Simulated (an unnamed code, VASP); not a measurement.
**Cross-check of InP between VASP and the unnamed code**

Aim: how closely do two programs agree when they are given the same cell, functional and k mesh? The structure shown is the end of the unnamed-code relaxation below.

Program: the unnamed code. Level of theory: plane waves, with VASP 6.6.1 beside it; LDA. Results are calculated unless marked as measured.

## 1. The structure

It takes space group P6_3mc (No. 186, hexagonal). Conventional cell: a = 4.068 Å, b = 4.068 Å, c = 6.691 Å, α = 90.00°, β = 90.00°, γ = 120.00°. Nearest to In lie 4 P at 2.50 Å. Nearest to P lie 4 In at 2.50 Å. Farther neighbours are not listed.

## 2. The unnamed code: relaxation, LDA

The unnamed code runs on its default PAW (the set named soft_2) files.

This run makes the geometry at which the two programs are then compared.

input.yaml

```yaml
crystal:
  lattice:
    - [4.0695001158, -2.818e-07, 0.0]
    - [-2.0347498138, 3.5242906219, 0.0]
    - [0.0, 0.0, 6.6862869051]
  atoms:
    - { symbol: In, position: [0.6666666667, 0.3333333333, 0.5003283697] }
    - { symbol: In, position: [0.3333333333, 0.6666666667, 0.0003283697] }
    - { symbol: P, position: [0.6666666667, 0.3333333333, 0.8746726303] }
    - { symbol: P, position: [0.3333333333, 0.6666666667, 0.3746726303] }
kpoints:
  mp_grid: { grid: [12, 12, 6] }
hamiltonian:
  xc: lda
scf:
  occupations: { method: gaussian, width: 0.02 }
output:
  forces: true
  stress: true
  eigenvalues: true
relax:
  adjacent_minimum: "off"
  f_tol: 0.001
  max_steps: 60
  cell: { stress_tol: 0.02, fix: [volume] }
```

Run with:

```console
dft run input.yaml --threads 4 --pin off --max-ram 8192MiB --backend cpu --events-out ev --progress --plain --runs-dir out
```

Numbers of over 12 decimals in the logs are rounded to 6 here.

Output:

```text
Engine: dft, x86_64-unknown-linux-gnu
Pseudopotentials: kind: paw
Pseudopotential: In, paw, valence charge 13, recommended cutoff 420 eV (normal), In.paw
Pseudopotential: P, paw, valence charge 5, recommended cutoff 420 eV (normal), P.paw
Functional definition: SPW92
  exchange = slater_x
  correlation = pw_c
Crystal: 4 atoms, lattice volume = 95.895 Å³
Basis set: ecut = 420 eV, 1859 PW (Γ)
Bands: 22, of which v1, the nominal top of the filled ones, is band 18 counted from 1 (17 counted from 0)
Symmetry: 12 space group operations
Space group: P63mc (ITA 186), of the structure as read, at distance tolerance 4.6e-5 Å
k-points: 76 of 864 (time reversal used)
Non-local potential: In, projectors of the file, l = 0: 2, l = 1: 2, l = 2: 2, l = 3: 2
Non-local potential: P, projectors of the file, l = 0: 2, l = 1: 2, l = 2: 2
PAW form: soft (Blöchl's): semilocal exchange-correlation on the pseudo side does not see the compensation charge
PAW frozen core: In, regenerated for the run's functional, and the local potential with it (the file was generated under x = pbe(κ = 0.804, μ = 0.219515), c = pbe(β = 0.066725))
PAW frozen core: P, regenerated for the run's functional, and the local potential with it (the file was generated under x = pbe(κ = 0.804, μ = 0.219515), c = pbe(β = 0.066725))
PAW one-centre angular grid: In, 590 points (default); XC on 64 Gauss nodes
PAW one-centre angular grid: P, 110 points (default); XC on 64 Gauss nodes
Initial density: superposition of atomic densities (neutral atoms: chi_scale 0, normalization atom), corrected by the library's trained network
Initial wavefunctions: pseudopotential atomic-orbital guess
Functional: x = slater, c = lda
SCF iter   1: F=—  HF=-12367.084816 eV  |F-HF|=—  |Δ(HF+E_count)|=         —  Δρ=8.29e-3  dr2=6.36e-2  ethr=1.77e-3  ⟨swp⟩=8.1  Hψ=9370  notcnv=0
preconditioner: auto → Resta (q_TF=auto, 2.317 Å⁻¹)  ε∞=3.9  [insulator: Δε(μ)=0.757 eV  Ē_g=13.326 eV  σ=0.020 eV  W_gap=1.00  n_scr=22 (ndim 8)  ℏωp=22.8 eV  f_vac=0.025  D(μ)=0.00/eV (n_scr^D=0)  ε∞_Penn≈3.9]
SCF iter   2: F=—  HF=-12367.066869 eV  |F-HF|=—  |Δ(HF+E_count)|=   1.79e-2  Δρ=3.62e-3  dr2=1.22e-2  ethr=1.77e-4  ⟨swp⟩=2.2  Hψ=2905  notcnv=0
SCF iter   3: F=—  HF=-12367.063288 eV  |F-HF|=—  |Δ(HF+E_count)|=   3.58e-3  Δρ=5.91e-4  dr2=3.05e-4  ethr=3.39e-5  ⟨swp⟩=4.0  Hψ=3617  notcnv=0
SCF iter   4: F=—  HF=-12367.063269 eV  |F-HF|=—  |Δ(HF+E_count)|=   1.92e-5  Δρ=9.08e-5  dr2=1.64e-5  ethr=8.48e-7  ⟨swp⟩=2.0  Hψ=2039  notcnv=0
SCF iter   5: F=—  HF=-12367.063272 eV  |F-HF|=—  |Δ(HF+E_count)|=   2.48e-6  Δρ=3.61e-5  dr2=1.39e-6  ethr=4.55e-8  ⟨swp⟩=3.0  Hψ=3306  notcnv=0
SCF iter   6: F=-12367.063271 eV  HF=-12367.063271 eV  |F-HF|=1.99e-9  |Δ(HF+E_count)|=   2.14e-7  Δρ=6.06e-6  dr2=3.43e-8  ethr=2.78e-10  ⟨swp⟩=4.4  Hψ=8640  notcnv=0
SCF 1 converged in 6 iterations: F = -12367.063271 eV  dr2 = 3.43e-8
  greatest PAW one-centre occupation: 0.981 electrons in one spin orbital (limit 2), on the In atom at site 0 (counted from 0), in its partial waves of l = 2
relax step   1: F+E_penalty+E_count = -12367.06327141 eV  Δ(F+E_penalty+E_count) = +0.000e0 eV  max|allowed force component| = 8.984e-3 eV/Å  Δτ_max = 0.0000 Å  P = +2.314 GPa  Ω = 95.895 Å³  fix = [volume]  reactions: volume +2.314 GPa  (6 SCF iters, dr2 threshold 1.00e-7 eV, accepted)
[...]
relax step   2: F+E_penalty+E_count = -12367.06329037 eV  Δ(F+E_penalty+E_count) = -1.896e-5 eV  max|allowed force component| = 6.642e-4 eV/Å  Δτ_max = 0.0011 Å  P = +2.311 GPa  Ω = 95.895 Å³  energy of the carried Pulay correction = +3.904e-16 eV  fix = [volume]  reactions: volume +2.311 GPa  (4 SCF iters, dr2 threshold 5.04e-9 eV, accepted)
[...]
relax step   3: F+E_penalty+E_count = -12367.06328925 eV  Δ(F+E_penalty+E_count) = +1.120e-6 eV  max|allowed force component| = 6.702e-4 eV/Å  Δτ_max = 0.0000 Å  P = +2.311 GPa  Ω = 95.895 Å³  fix = [volume]  reactions: volume +2.311 GPa  stress off target by 1.69e-2 GPa on what of the cell is left free  SCF on the basis re-selected at this cell (its energy is not comparable with the rows above)  (5 SCF iters)
basis re-selected at this cell: Δ(F+E_penalty+E_count) = +1.120e-6 eV, ΔP = +0.000 GPa vs the last step (what re-selecting the basis moved, of the pressure what is left beyond the Pulay correction that the steps carried, after the strain that the cell walked since its last selection, with what the two solves' SCF thresholds leave and, on support functions, any second-order correction that the steps lacked; it is no m [...]
SCF converged after 5 iterations
Free energy (F): -12367.063289 eV
Harris-Foulkes:  -12367.063289 eV  (|F-HF|=0.00e0)
Internal energy: -12367.063289 eV  (E = F + TS)
E sigma→0 (E₀):  -12367.063289 eV
Fermi energy:    7.832202 eV
--- Per-component energies (eV) ---
  E_band       = -95.696264
  E_kinetic    = 632.103486
  E_local      = -2751.447048  (includes V_loc(G=0)·N_el)
  E_nonlocal   = 811.846812
  E_hartree    = 1081.556943
  E_xc         = -550.199422
  E_vxc        = -325.042499  (∫ρ·V_xc dr)
  E_paw        = -9112.913691  (= ΣΔE_a)
  E_vpaw       = -626.271047  (= ΣTr[D̂ρ^β])
  E_aug_tail   = 0.000057  (compensation charges beyond the density's cutoff)
  E_ewald      = -2478.814202
  E_core_change = 0.803776  (= ΣΔE_core)
  E_smearing   = -0.000000  (= −TS)
  E_closure    = 0.000000  (closes the sum)
  Σ components = -12367.063289   (vs F -12367.063289, Δ=0.00e0)
--- Forces (eV/Å), atoms counted from 1 ---
  atom   1  In    -0.00000000     0.00000000     0.00067023
  atom   2  In     0.00000000    -0.00000000     0.00067023
  atom   3  P     -0.00000000     0.00000000    -0.00067012
  atom   4  P      0.00000000    -0.00000000    -0.00067012
  max |Σ_I F_I| component: 2.29e-7 eV/Å
--- Stress (GPa, compression-positive) ---
        2.319880       0.000000       0.000000
       -0.000000       2.319880      -0.000000
        0.000000      -0.000000       2.294493
  P = ⅓ Tr σ = 2.3114 GPa (23.114 kbar)
--- Band table (eV; the first three rows and the last of 76) ---
  k-point 0: bands = [... 14 lower, 6.2994, 7.2910, 7.4287, 7.4287, 8.2354, 8.6000, 11.2412, 11.2412]
  k-point 1: bands = [... 14 lower, 6.3618, 6.3623, 7.3345, 7.3345, 8.6727, 8.9702, 11.3170, 11.3170]
  k-point 2: bands = [... 14 lower, 6.5395, 6.5395, 7.0953, 7.0953, 8.8856, 9.4171, 11.5358, 11.5358]
  k-point 75: bands = [... 14 lower, 3.8481, 3.8481, 5.8097, 5.8097, 9.8787, 9.8787, 11.9054, 11.9054]
--- Relaxed structure (2 steps of the walk, 2 accepted, 1 SCFs on fresh bases) ---
  F+E_penalty+E_count = -12367.06328925 eV   max|allowed force component| = 6.702e-4 eV/Å   (the final SCF, on the basis selected at the relaxed cell)
  cell:  # Å, volume = 95.8954 Å³
    - [4.068194, -2.817407793432128e-7, 0]
    - [-2.034097, 3.523160, 0]
    - [0, 0, 6.690579]
  atoms:
    - { symbol: In, position: [0.666667, 0.333333, 0.500489] }
    - { symbol: In, position: [0.333333, 0.666667, 0.00048895] }
    - { symbol: P, position: [0.666667, 0.333333, 0.874512] }
    - { symbol: P, position: [0.333333, 0.666667, 0.374512] }
```

Run time: 6.2 s. Hardware: 4 threads of Intel Xeon Platinum 8559C (Emerald Rapids), shared host; peak memory 0.56 GiB.

## 3. VASP: single point, LDA, pair 1

The same cell, functional (in two slightly different forms), mesh and smearing now go to VASP, with its own data sets.

Lines of VASP's logs that name or quote its potential files are left out.

INCAR

```
SYSTEM = InP
PREC = Accurate
ENCUT = 500
EDIFF = 1E-06
NELM = 120
ISMEAR = 0
SIGMA = 0.02
LREAL = .FALSE.
ALGO = Normal
GGA = CA
NBANDS = 24
LORBIT = 11
LWAVE = .FALSE.
LCHARG = .FALSE.
ISIF = 2
LASPH = .TRUE.
GGA_COMPAT = .FALSE.
EFERMI = MIDGAP
KPAR = 2
```

POSCAR

```
InP
1.0
    4.0681944746     -0.0000002817      0.0000000000
   -2.0340969933      3.5231599035      0.0000000000
    0.0000000000      0.0000000000      6.6905793706
In P
2 2
Direct
    0.6666666667      0.3333333333      0.5004889499
    0.3333333333      0.6666666667      0.0004889499
    0.6666666667      0.3333333333      0.8745120501
    0.3333333333      0.6666666667      0.3745120501
```

KPOINTS

```
Automatic mesh
0
Gamma
12 12 6
0 0 0
```

The projector-augmented-wave data sets are In_d and P (LDA family, release 64).

Run with:

```console
mpirun -np 2 vasp_std
```

Output:

```text
[banner, memory and clock lines left out]
running    2 mpi-ranks, on    1 nodes
 distrk:  each k-point on    1 cores,    2 groups
 distr:  one band on    1 cores,    1 groups

 POSCAR found type information on POSCAR InP
 POSCAR found :  2 types and       4 ions
 LDA part: xc-table for (Slater(with rela. corr.)+CA(PZ))
 , standard interpolation
 POSCAR, INCAR and KPOINTS ok, starting setup
 FFT: planning ... GRIDC
 FFT: planning ... GRID_SOFT
 FFT: planning ... GRID
 WAVECAR not read
 entering main loop
       N       E                     dE             d eps       ncg     rms          rms(c)
DAV:   1     0.296573388597E+03    0.29657E+03   -0.16850E+04  3648   0.173E+03
DAV:   2     0.811399139437E+01   -0.28846E+03   -0.28124E+03  3776   0.406E+02
DAV:   3    -0.192100782779E+02   -0.27324E+02   -0.27097E+02  4760   0.140E+02
DAV:   4    -0.201806738008E+02   -0.97060E+00   -0.96988E+00  4296   0.288E+01
DAV:   5    -0.202336776800E+02   -0.53004E-01   -0.53001E-01  5824   0.590E+00    0.910E+00
DAV:   6    -0.194025399687E+02    0.83114E+00   -0.16526E+00  5008   0.178E+01    0.519E+00
DAV:   7    -0.193190251408E+02    0.83515E-01   -0.67072E-01  5896   0.522E+00    0.156E+00
DAV:   8    -0.193065809164E+02    0.12444E-01   -0.90122E-02  5544   0.336E+00    0.813E-01
DAV:   9    -0.193053464090E+02    0.12345E-02   -0.91406E-03  5296   0.146E+00    0.295E-01
DAV:  10    -0.193053268735E+02    0.19535E-04   -0.62793E-04  5296   0.226E-01    0.146E-01
DAV:  11    -0.193053066929E+02    0.20181E-04   -0.37846E-04  5552   0.233E-01    0.156E-01
DAV:  12    -0.193052998917E+02    0.68011E-05   -0.40790E-05  5392   0.482E-02    0.464E-02
DAV:  13    -0.193052998421E+02    0.49616E-07   -0.20486E-06  4096   0.715E-03
   1 F= -.19305300E+02 E0= -.19305300E+02  d E =0.000000E+00
```

Parts of OUTCAR (step 3):

```text
ion  position               nearest neighbor table
   1  0.667  0.333  0.500-   4 2.50   4 2.50   4 2.50   3 2.50
   2  0.333  0.667  0.000-   3 2.50   3 2.50   3 2.50   4 2.50
   3  0.667  0.333  0.875-   2 2.50   2 2.50   2 2.50   1 2.50
   4  0.333  0.667  0.375-   1 2.50   1 2.50   1 2.50   2 2.50

  LATTYP: Found a hexagonal cell.
 ALAT       =     4.0681944746
 C/A-ratio  =     1.6446065724

 Subroutine GETGRP returns: Found 12 space group operations
 (whereof  6 operations were pure point group operations)

The static configuration has the point symmetry C_3v.
 The point group associated with its full space group is C_6v.

 Found     76 irreducible k-points:

   k-points           NKPTS =     76   k-points in BZ     NKDIM =     76   number of bands    NBANDS=     24

   dimension x,y,z NGX =    30 NGY =   30 NGZ =   50
   dimension x,y,z NGXF=    60 NGYF=   60 NGZF=  100

   ENCUT  =  500.0 eV  36.75 Ry    6.06 a.u.   7.42  7.42 12.20*2*pi/ulx,y,z

   NELECT =      36.0000    total number of electrons

 k-points in reciprocal lattice and weights: Automatic mesh
   0.00000000  0.00000000  0.00000000       0.001
   0.08333333  0.00000000  0.00000000       0.007
   0.16666667  0.00000000  0.00000000       0.007
   0.25000000  0.00000000  0.00000000       0.007
   0.33333333  0.00000000  0.00000000       0.007
   0.41666667  0.00000000  0.00000000       0.007
   0.50000000  0.00000000  0.00000000       0.003
   0.08333333  0.08333333  0.00000000       0.007
   0.16666667  0.08333333  0.00000000       0.014
[...]
0.33333333  0.25000000  0.50000000       0.014
   0.33333333  0.33333333  0.50000000       0.002

 average (electrostatic) potential at core
       1 -94.7572       2 -94.7572       3 -83.5014       4 -83.5014

 E-fermi :   6.0296

 k-point     1 :       0.0000    0.0000    0.0000
  band No.  band energies     occupation
    ...
     14       4.4826      2.00000
     15       4.4826      2.00000
     16       5.4739      2.00000
     17       5.6118      2.00000
     18       5.6118      2.00000
     19       6.4474      0.00000
     20       6.8017      0.00000
     21       9.4300      0.00000
     22       9.4300      0.00000
     23       9.7140      0.00000
    ...

 k-point     2 :       0.0833    0.0000    0.0000
  band No.  band energies     occupation
    ...
     14       3.9154      2.00000
     15       4.3452      2.00000
     16       4.8607      2.00000
     17       5.3933      2.00000
     18       5.5279      2.00000
     19       7.0475      0.00000
     20       7.2960      0.00000
     21       9.2487      0.00000
     22       9.5798      0.00000
     23       9.8803      0.00000
    ...

 k-point     3 :       0.1667    0.0000    0.0000
  band No.  band energies     occupation
    ...
     14       2.9102      2.00000
     15       3.7708      2.00000
     16       4.0195      2.00000
     17       5.1297      2.00000
     18       5.3011      2.00000
     19       7.6804      0.00000
     20       7.8079      0.00000
     21       9.2820      0.00000
     22       9.9289      0.00000
     23      10.0553      0.00000
    ...

  Total        1.4029932      1.4029932      1.3832145      0.0000000      0.0000000      0.0000000
  in kB       23.4405816     23.4405816     23.1101279      0.0000000      0.0000000      0.0000000
  external PRESSURE =      23.3304303 kB  Pullay stress =       0.0000000 kB

  energy-cutoff  :      500.00
  volume of cell :       95.90
      direct lattice vectors                 reciprocal lattice vectors
     4.068194475 -0.000000282  0.000000000     0.245809301  0.141918043  0.000000000
    -2.034096993  3.523159903  0.000000000     0.000000020  0.283836121  0.000000000
     0.000000000  0.000000000  6.690579371     0.000000000  0.000000000  0.149463887

 POSITION                                       TOTAL-FORCE (eV/Angst)
 -----------------------------------------------------------------------------------
      2.03410      1.17439      3.34856        -0.000000      0.000000      0.000504
      0.00000      2.34877      0.00327        -0.000000     -0.000000      0.000504
      2.03410      1.17439      5.85099        -0.000000     -0.000000     -0.000504
      0.00000      2.34877      2.50570         0.000000      0.000000     -0.000504
 -----------------------------------------------------------------------------------
    total drift:                                0.000000      0.000000     -0.000592

  FREE ENERGIE OF THE ION-ELECTRON SYSTEM (eV)
  ---------------------------------------------------
  free  energy   TOTEN  =       -19.3052998421 eV

  energy  without entropy=      -19.3052998421  energy(sigma->0) =      -19.30529984

 total charge
# of ion       s       p       d       tot
------------------------------------------
    1        0.846   0.836   9.904  11.586
    2        0.846   0.836   9.904  11.586
    3        1.031   1.515   0.000   2.546
    4        1.031   1.515   0.000   2.546
--------------------------------------------------
tot          3.754   4.702  19.809  28.264

[... 3 further parts left out ...]
```

The run ends at a pressure of 2.33 GPa, with forces up to 5.0e-4 eV/Å.

## 4. Side by side

Known differences besides the potentials themselves: the two LDA forms differ slightly; the cutoff is 420 eV in the unnamed code and 500 eV in VASP; VASP's log shows a relativistic correction to its local exchange, the unnamed code's none; the unnamed code's pressure holds a Pulay correction, VASP's none. Total energies have different zeros and are not compared.

Both answers:

```
              quantity  unnamed  VASP  difference
        pressure (GPa)    2.31   2.33       -0.02
gap on the k mesh (eV)   0.807  0.836      -0.029
```

A gap on the mesh is an upper bound, since the band edges may lie between its points.

## 5. The unnamed code: relaxation, LDA

This run makes the geometry at which the two programs are then compared. The cell compared in this pair holds 101.83 Å³, against 95.90 Å³ for the pair before.

The structure compared here is the end of the unnamed-code relaxation.

input.yaml, as its differences from that of step 2:

```diff
@@ -2,5 +2,5 @@
   lattice:
-    - [4.0695001158, -2.818e-07, 0.0]
-    - [-2.0347498138, 3.5242906219, 0.0]
-    - [0.0, 0.0, 6.6862869051]
+    - [4.1517343952, -2.875e-07, 0.0]
+    - [-2.0758669486, 3.5955075997, 0.0]
+    - [0.0, 0.0, 6.8213998108]
   atoms:
```

Run with:

```console
dft run input.yaml --threads 4 --pin off --max-ram 8192MiB --backend cpu --events-out ev --progress --plain --runs-dir out
```

Output:

```text
[...]
Crystal: 4 atoms, lattice volume = 101.827 Å³
Basis set: ecut = 420 eV, 1973 PW (Γ)
Bands: 22, of which v1, the nominal top of the filled ones, is band 18 counted from 1 (17 counted from 0)
Symmetry: 12 space group operations
[...]
k-points: 76 of 864 (time reversal used)
[...]
--- Relaxed structure (3 steps of the walk, 3 accepted, 1 SCFs on fresh bases) ---
[...]
cell:  # Å, volume = 101.8271 Å³
    - [4.152503, -2.875634620187663e-7, 0]
    - [-2.076251, 3.596173, 0]
    - [0, 0, 6.818874]
  atoms:
    - { symbol: In, position: [0.666667, 0.333333, 0.500203] }
    - { symbol: In, position: [0.333333, 0.666667, 0.000203411] }
    - { symbol: P, position: [0.666667, 0.333333, 0.874798] }
    - { symbol: P, position: [0.333333, 0.666667, 0.374798] }
[key lines of the parts left out:]
SCF converged after 4 iterations
Free energy (F): -12367.065327 eV
Fermi energy:    6.881633 eV
P = ⅓ Tr σ = -1.9618 GPa (-19.618 kbar)
```

It took 8.9 s on 4 threads of Intel Xeon Platinum 8559C (Emerald Rapids), shared host; peak memory 0.58 GiB.

## 6. VASP: single point, LDA, pair 2

The same cell, functional (in two slightly different forms), mesh and smearing now go to VASP, with its own data sets.

INCAR is that of step 3.

POSCAR

```
InP
1.0
    4.1525032703     -0.0000002876      0.0000000000
   -2.0762513861      3.5961734652      0.0000000000
    0.0000000000      0.0000000000      6.8188739516
In P
2 2
Direct
    0.6666666667      0.3333333333      0.5002034111
    0.3333333333      0.6666666667      0.0002034111
    0.6666666667      0.3333333333      0.8747975889
    0.3333333333      0.6666666667      0.3747975889
```

KPOINTS is that of step 3.

Run with:

```console
mpirun -np 2 vasp_std
```

Output:

```text
[... set-up lines as in an earlier step ...]
 entering main loop
       N       E                     dE             d eps       ncg     rms          rms(c)
DAV:   1     0.292562812158E+03    0.29256E+03   -0.16717E+04  3648   0.169E+03
DAV:   2     0.865805724465E+01   -0.28390E+03   -0.27686E+03  3752   0.399E+02
DAV:   3    -0.191089720955E+02   -0.27767E+02   -0.27544E+02  4696   0.140E+02
DAV:   4    -0.201202390857E+02   -0.10113E+01   -0.10103E+01  4288   0.291E+01
[...]
DAV:  11    -0.193101892383E+02   -0.15129E-05   -0.32494E-04  6032   0.167E-01    0.127E-01
DAV:  12    -0.193101842581E+02    0.49802E-05   -0.25581E-05  4936   0.301E-02    0.380E-02
DAV:  13    -0.193101845628E+02   -0.30469E-06   -0.36776E-06  4096   0.831E-03
   1 F= -.19310185E+02 E0= -.19310185E+02  d E =-.309862E-74
```

[end of part 1 of 2]

[Lines on the potential files, build, host, timing and source positions are cut from VASP's logs without a mark.]

[Logs are printed without paths, hosts, clocks, repeated set-up lines and the standing remarks that a program may print on its own settings, such as how far it seeks lower states.]

[Hosts, paths, dates, database ids (printed as entryN), source tags and the programs' standing remarks are cut or masked in the printed files.]

[VASP runs that did not converge can be left out without a line of their own.]
